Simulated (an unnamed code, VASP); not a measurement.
**TiSeS in two plane-wave programs**

Aim: how closely do two programs agree when they are given the same cell, functional and k mesh? Of the first pair: The structure shown is the start of the unnamed-code relaxation below; VASP solves that cell, so the two are compared at the walk's first step.

Program: the unnamed code. Level of theory: plane waves, with VASP 6.6.1 beside it; revPBE. Results are calculated unless marked as measured.

### 1. Set-up

The cell holds 3 atoms: 1 Se, 1 Ti and 1 S. Its edges and angles: a = 3.955 Å, b = 3.955 Å, c = 30.186 Å, α = 90.0°, β = 90.0°, γ = 120.0°. Vacuum lies along c. The height across the vacuum is the one that the program set for its solve, not the one typed.

Coordinates:

```cif
data_structure
_symmetry_space_group_name_H-M 'P 1'
_symmetry_Int_Tables_number 1
_cell_length_a 3.9554
_cell_length_b 3.9554
_cell_length_c 30.1856
_cell_angle_alpha 90.000
_cell_angle_beta 90.000
_cell_angle_gamma 120.000
_cell_volume 409.00
loop_
_atom_site_label
_atom_site_type_symbol
_atom_site_fract_x
_atom_site_fract_y
_atom_site_fract_z
_atom_site_occupancy
Se1 Se 0.00000 0.00000 0.36819 1
Ti2 Ti 0.33333 0.66667 0.31276 1
S3 S 0.66667 0.33333 0.26242 1
```

### 2. The unnamed code: relaxation, revPBE

The unnamed code runs on its default PAW (the set named soft_2) files.

The two programs are compared at the cell with which this relaxation starts, whose forces are those of its first step.

The input, input.yaml:

```yaml
crystal:
  lattice:
    - [3.9554440016, 5.8e-09, 0.0]
    - [-1.9777220058, 3.4255149857, 0.0]
    - [0.0, 0.0, 19.0352208]
  atoms:
    - { symbol: Se, position: [0.0, 0.0, 0.58386608] }
    - { symbol: Ti, position: [0.3333333333, 0.6666666667, 0.49596663] }
    - { symbol: S, position: [0.6666666667, 0.3333333333, 0.41613392] }
  periodic: [true, true, false]
kpoints:
  mp_grid: { grid: [7, 7, 1] }
scf:
  occupations: { method: fermi_dirac, width: 0.05 }
hamiltonian:
  xc: revpbe
output:
  forces: true
  stress: true
relax:
  f_tol: 0.02
  max_steps: 50
  cell: {}
```

Command:

```sh
$ dft run input.yaml --threads 1 --pin off --max-ram 4096MiB --backend cpu --events-out ev --progress --plain --runs-dir out
```

Numbers of over 12 decimals in the logs are rounded to 6 here.

The program printed:

```text
Warning: crystal.periodic: the lattice vector that does not repeat stood 0.000° off the slab's normal, 19.035 Å along it as the deck builds it. The run solves the slab on a vector along the normal, 30.186 Å long, with every atom where it was (on the deck's vector they left 15.84 Å outside them, and the widest stretch free of ions among them is 1.67 Å). A fractional position that the run reports is one of the run's ce [...]
crystal.periodic: the lattice vector that does not repeat stood 0.000° off the slab's normal, 19.035 Å along it as the deck builds it. The run solves the slab on a vector along the normal, 30.186 Å long, with every atom where it was (on the deck's vector they left 15.84 Å outside them, and the widest stretch free of ions among them is 1.67 Å). A fractional position that the run reports is one of the run's cell, which [...]
Engine: dft, aarch64-unknown-linux-gnu
Pseudopotentials: kind: paw
Pseudopotential: Se, paw, valence charge 16, recommended cutoff 420 eV (normal), Se.paw
Pseudopotential: Ti, paw, valence charge 12, recommended cutoff 420 eV (normal), Ti.paw
Pseudopotential: S, paw, valence charge 6, recommended cutoff 420 eV (normal), S.paw
Functional definition: revPBE
  parameter kappa = 1.245
  parameter beta = 0.066725
  exchange = pbe_x(kappa = kappa, mu = beta*pi^2/3)
  correlation = pbe_c(beta = beta)
Crystal: 3 atoms, lattice volume = 408.998 Å³
Basis set: ecut = 420 eV, 8105 PW (Γ), exchange–correlation on 54×54×432 points (8 copies of the dense FFT grid, shifted against one another)
Bands: 21, of which v1, the nominal top of the filled ones, is band 17 counted from 1 (16 counted from 0)
Symmetry: 6 space group operations
Space group: P3m1 (ITA 156), of the structure as read, at distance tolerance 7.4e-5 Å
k-points: 8 of 49 (time reversal used)
Non-local potential: Se, projectors of the file, l = 0: 2, l = 1: 2, l = 2: 3, l = 3: 1
Non-local potential: Ti, projectors of the file, l = 0: 3, l = 1: 2, l = 2: 3, l = 3: 1
Non-local potential: S, projectors of the file, l = 0: 2, l = 1: 2, l = 2: 2
PAW form: soft (Blöchl's): semilocal exchange-correlation on the pseudo side does not see the compensation charge
PAW frozen core: Se, regenerated for the run's functional, and the local potential with it (the file was generated under x = pbe(κ = 0.804, μ = 0.219515), c = pbe(β = 0.066725))
PAW frozen core: Ti, regenerated for the run's functional, and the local potential with it (the file was generated under x = pbe(κ = 0.804, μ = 0.219515), c = pbe(β = 0.066725))
PAW frozen core: S, regenerated for the run's functional, and the local potential with it (the file was generated under x = pbe(κ = 0.804, μ = 0.219515), c = pbe(β = 0.066725))
PAW one-centre angular grid: Se, 590 points (default); XC on 64 Gauss nodes
[...]
SCF iter   3: F=—  HF=-8884.415661 eV  |F-HF|=—  |Δ(HF+E_count)|=   1.53e-2  Δρ=9.64e-4  dr2=1.04e-2  ethr=2.60e-4  ⟨swp⟩=3.0  Hψ=290  notcnv=0
SCF iter   4: F=—  HF=-8884.415456 eV  |F-HF|=—  |Δ(HF+E_count)|=   2.05e-4  Δρ=3.32e-4  dr2=4.41e-4  ethr=3.06e-5  ⟨swp⟩=2.2  Hψ=257  notcnv=0
SCF iter   5: F=—  HF=-8884.415511 eV  |F-HF|=—  |Δ(HF+E_count)|=   5.47e-5  Δρ=9.40e-5  dr2=2.14e-5  ethr=1.30e-6  ⟨swp⟩=2.5  Hψ=301  notcnv=0
SCF iter   6: F=—  HF=-8884.415560 eV  |F-HF|=—  |Δ(HF+E_count)|=   4.92e-5  Δρ=2.33e-5  dr2=1.40e-6  ethr=6.31e-8  ⟨swp⟩=3.0  Hψ=297  notcnv=0
SCF iter   7: F=-8884.415565 eV  HF=-8884.415565 eV  |F-HF|=4.79e-7  |Δ(HF+E_count)|=   5.09e-6  Δρ=8.29e-6  dr2=2.10e-7  ethr=8.82e-10  ⟨swp⟩=7.6  Hψ=824  notcnv=0
SCF 5 converged in 7 iterations: F = -8884.415565 eV  dr2 = 2.10e-7
relax step   5: F+E_penalty+E_count = -8884.41556528 eV  Δ(F+E_penalty+E_count) = -4.641e-2 eV  max|allowed force component| = 2.378e-1 eV/Å  Δτ_max = 0.1074 Å  P = +0.093 N/m  Ω = 316.774 Å³  energy of the carried Pulay correction = +6.901e-4 eV  fix = [c, alpha, beta]  reactions: c +0.000 N/m  (7 SCF iters, dr2 threshold 3.00e-7 eV, accepted)
[...]
relax step   6: F+E_penalty+E_count = -8884.42016937 eV  Δ(F+E_penalty+E_count) = -4.604e-3 eV  max|allowed force component| = 4.071e-2 eV/Å  Δτ_max = 0.0322 Å  P = -0.068 N/m  Ω = 321.161 Å³  energy of the carried Pulay correction = +6.533e-4 eV  fix = [c, alpha, beta]  reactions: c -0.000 N/m  (6 SCF iters, dr2 threshold 3.00e-7 eV, accepted)
[...]
relax step   7: F+E_penalty+E_count = -8884.42044396 eV  Δ(F+E_penalty+E_count) = -2.746e-4 eV  max|allowed force component| = 9.961e-4 eV/Å  Δτ_max = 0.0057 Å  P = -0.009 N/m  Ω = 320.171 Å³  energy of the carried Pulay correction = +6.615e-4 eV  fix = [c, alpha, beta]  reactions: c -0.000 N/m  (5 SCF iters, dr2 threshold 1.04e-7 eV, accepted)
[...]
relax step   8: F+E_penalty+E_count = -8884.41893858 eV  Δ(F+E_penalty+E_count) = +1.505e-3 eV  max|allowed force component| = 1.662e-3 eV/Å  Δτ_max = 0.0000 Å  P = -0.004 N/m  Ω = 320.171 Å³  fix = [c, alpha, beta]  reactions: c -0.000 N/m  stress off target by 3.71e-3 N/m on what of the cell is left free  SCF on the basis re-selected at this cell (its energy is not comparable with the rows above)  (8 SCF iters)
basis re-selected at this cell: Δ(F+E_penalty+E_count) = +1.505e-3 eV, ΔP = +0.005 N/m vs the last step (what re-selecting the basis moved, of the pressure what is left beyond the Pulay correction that the steps carried, after the strain that the cell walked since its last selection, with what the two solves' SCF thresholds leave and, on support functions, any second-order correction that the steps lacked; it is no measure of the basis error at this ecutwfc). The dense FFT grid was sized anew with the basis: this SCF ran on 24×24×216 points, the steps before it on 27×27×216, so part of this shift can come from that change (see relax.cell in the input reference). [rest of the remark cut]
SCF converged after 8 iterations
Free energy (F): -8884.418939 eV
Harris-Foulkes:  -8884.418939 eV  (|F-HF|=3.77e-10)
Internal energy: -8884.410274 eV  (E = F + TS)
E sigma→0 (E₀):  -8884.414606 eV
Entropy (-TS):   -0.008665 eV (-2.888 meV/atom)
Fermi energy:    -5.354185 eV
--- Per-component energies (eV) ---
  E_band       = -1057.860452
  E_kinetic    = 495.511133
  E_local      = -63898.339242  (includes V_loc(G=0)·N_el)
  E_nonlocal   = -563.430475
  E_hartree    = 31584.340838
  E_xc         = -299.443309
  E_vxc        = -307.623692  (∫ρ·V_xc dr)
  E_paw        = -3567.038127  (= ΣΔE_a)
  E_vpaw       = 47.340424  (= ΣTr[D̂ρ^β])
  E_aug_tail   = -0.000478  (compensation charges beyond the density's cutoff)
  E_ewald      = 27364.252126
  E_core_change = -0.262739  (= ΣΔE_core)
  E_smearing   = -0.008665  (= −TS)
  E_closure    = -0.000000  (closes the sum)
  Σ components = -8884.418939   (vs F -8884.418939, Δ=0.00e0)
--- Forces (eV/Å), atoms counted from 1 ---
  atom   1  Se     0.00000000    -0.00000000     0.00166170
  atom   2  Ti    -0.00000000     0.00000000    -0.00130946
  atom   3  S     -0.00000000     0.00000000    -0.00035212
  max |Σ_I F_I| component: 1.17e-7 eV/Å
--- 2D stress c σ (N/m, compression-positive) ---
       -0.003712      -0.000000      -0.000000
       -0.000000      -0.003712      -0.000000
       -0.000000      -0.000000      -0.000000
  P = ½ c Tr σ = -0.0037 N/m
--- Relaxed structure (7 steps of the walk, 7 accepted, 1 SCFs on fresh bases) ---
  F+E_penalty+E_count = -8884.41893858 eV   max|allowed force component| = 1.662e-3 eV/Å   (the final SCF, on the basis selected at the relaxed cell)
  cell:  # Å, volume = 320.1708 Å³
    - [3.499656, 5.119941188014623e-9, 0]
    - [-1.749828, 3.030791, 0]
    - [0, 0, 30.185637]
  atoms:
    - { symbol: Se, position: [2.3024130706842956e-18, 4.6048261320338595e-19, 0.365365] }
    - { symbol: Ti, position: [0.333333, 0.666667, 0.311249] }
    - { symbol: S, position: [0.666667, 0.333333, 0.266750] }
```

Run time: 54 s. Hardware: 1 thread of Arm Neoverse V1, shared host; peak memory 0.51 GiB.

The column dr2 measures how far the density is from self-consistency, as an energy; F and HF (Harris–Foulkes) agree once it is small.

### 3. VASP: single point, revPBE, start cell, pair 1

The same cell, functional, mesh and smearing now go to VASP, with its own data sets.

Lines of VASP's logs that name or quote its potential files are left out.

The input, INCAR:

```
SYSTEM = TiSeS
PREC = Accurate
ENCUT = 400
EDIFF = 1E-06
NELM = 120
ISMEAR = -1
SIGMA = 0.05
LREAL = .FALSE.
ALGO = Normal
GGA = RE
NBANDS = 18
LASPH = .TRUE.
LORBIT = 11
LWAVE = .FALSE.
LCHARG = .FALSE.
ISIF = 2
LDIPOL = .TRUE.
IDIPOL = 3
DIPOL = 0.5 0.5 0.314
LVHAR = .TRUE.
GGA_COMPAT = .FALSE.
NELMDL = -8
```

The input, POSCAR:

```
TiSeS
1.0
    3.9554440000      0.0000000000      0.0000000000
   -1.9777220000      3.4255150000      0.0000000000
    0.0000000000      0.0000000000     30.1856370000
Se Ti S
1 1 1
Direct
    0.0000000000      0.0000000000      0.3681890165
    0.3333333820      0.6666667640      0.3127591444
    0.6666666180      0.3333332360      0.2624162280
```

The input, KPOINTS:

```
Automatic mesh
0
Gamma
7 7 1
0 0 0
```

Potentials, in the order of the species: Se, Ti_sv and S (PBE family, release 64).

Command:

```sh
$ mpirun -np 1 vasp_std
```

The program printed:

```text
[banner, memory and clock lines left out]
running    1 mpi-ranks, on    1 nodes
 distrk:  each k-point on    1 cores,    1 groups
 distr:  one band on    1 cores,    1 groups

 POSCAR found type information on POSCAR SeTiS
 POSCAR found :  3 types and       3 ions
|                                                                             |
|               ----> ADVICE to this user running VASP <----                  |
|                                                                             |
|     You enforced a specific xc type in the INCAR file but a different       |
|     [... a line on the potential file left out ...]
|     I HOPE YOU KNOW WHAT YOU ARE DOING!                                     |
|                                                                             |

 LDA part: xc-table for (Slater+PW92), standard interpolation
 POSCAR, INCAR and KPOINTS ok, starting setup
 FFT: planning ... GRIDC
 FFT: planning ... GRID_SOFT
 FFT: planning ... GRID
 WAVECAR not read
 entering main loop
       N       E                     dE             d eps       ncg     rms          rms(c)
DAV:   1     0.142734716147E+03    0.14273E+03   -0.91895E+03   360   0.785E+02
DAV:   2     0.361028602599E+01   -0.13912E+03   -0.13590E+03   384   0.211E+02
DAV:   3    -0.213778692596E+02   -0.24988E+02   -0.24936E+02   494   0.779E+01
DAV:   4    -0.224180273648E+02   -0.10402E+01   -0.10377E+01   422   0.159E+01
DAV:   5    -0.225243918405E+02   -0.10636E+00   -0.10634E+00   470   0.360E+00
DAV:   6    -0.225253559818E+02   -0.96414E-03   -0.96248E-03   432   0.485E-01
DAV:   7    -0.225253931129E+02   -0.37131E-04   -0.37118E-04   456   0.759E-02
DAV:   8    -0.225253934989E+02   -0.38600E-06   -0.38598E-06   448   0.887E-03    0.125E+01
DAV:   9    -0.216493124024E+02    0.87608E+00   -0.75165E+01   346   0.441E+01    0.274E+01
DAV:  10    -0.187446439462E+02    0.29047E+01   -0.12443E+02   378   0.533E+01    0.861E+00
DAV:  11    -0.179762172750E+02    0.76843E+00   -0.22469E+00   320   0.869E+00    0.667E+00
DAV:  12    -0.169460792234E+02    0.10301E+01   -0.52335E+00   360   0.143E+01    0.239E+00
DAV:  13    -0.171589239039E+02   -0.21284E+00   -0.24446E+00   354   0.960E+00    0.341E+00
DAV:  14    -0.169242128666E+02    0.23471E+00   -0.12346E+00   340   0.701E+00    0.631E-01
[...]
DAV:  23    -0.169242141272E+02   -0.30039E-04   -0.10204E-05   352   0.174E-02    0.834E-03
DAV:  24    -0.169242342902E+02   -0.20163E-04   -0.20992E-06   272   0.803E-03    0.119E-02
DAV:  25    -0.169242467292E+02   -0.12439E-04   -0.38127E-06   288   0.120E-02    0.511E-03
DAV:  26    -0.169242531392E+02   -0.64100E-05   -0.10100E-06   256   0.462E-03    0.199E-03
DAV:  27    -0.169242568908E+02   -0.37516E-05   -0.28403E-07   192   0.292E-03    0.521E-04
DAV:  28    -0.169242587352E+02   -0.18444E-05   -0.10173E-07   216   0.178E-03    0.334E-04
DAV:  29    -0.169242607698E+02   -0.20346E-05   -0.59211E-08   190   0.102E-03    0.315E-04
DAV:  30    -0.169242617257E+02   -0.95590E-06   -0.50743E-08   192   0.939E-04
   1 F= -.16924262E+02 E0= -.16922590E+02  d E =-.334323E-02
```

Hardware: 1 MPI rank of AMD EPYC 9R45 (Zen 5), shared host.

(Part 1 of 2 ends here.)

[Lines on the potential files, build, host, timing and source positions are cut from VASP's logs without a mark.]

[Logs are printed without paths, hosts, clocks, repeated set-up lines and the standing remarks that a program may print on its own settings, such as how far it seeks lower states.]

[Hosts, paths, dates, database ids (printed as entryN), source tags and the programs' standing remarks are cut or masked in the printed files.]

[VASP runs that did not converge can be left out without a line of their own.]
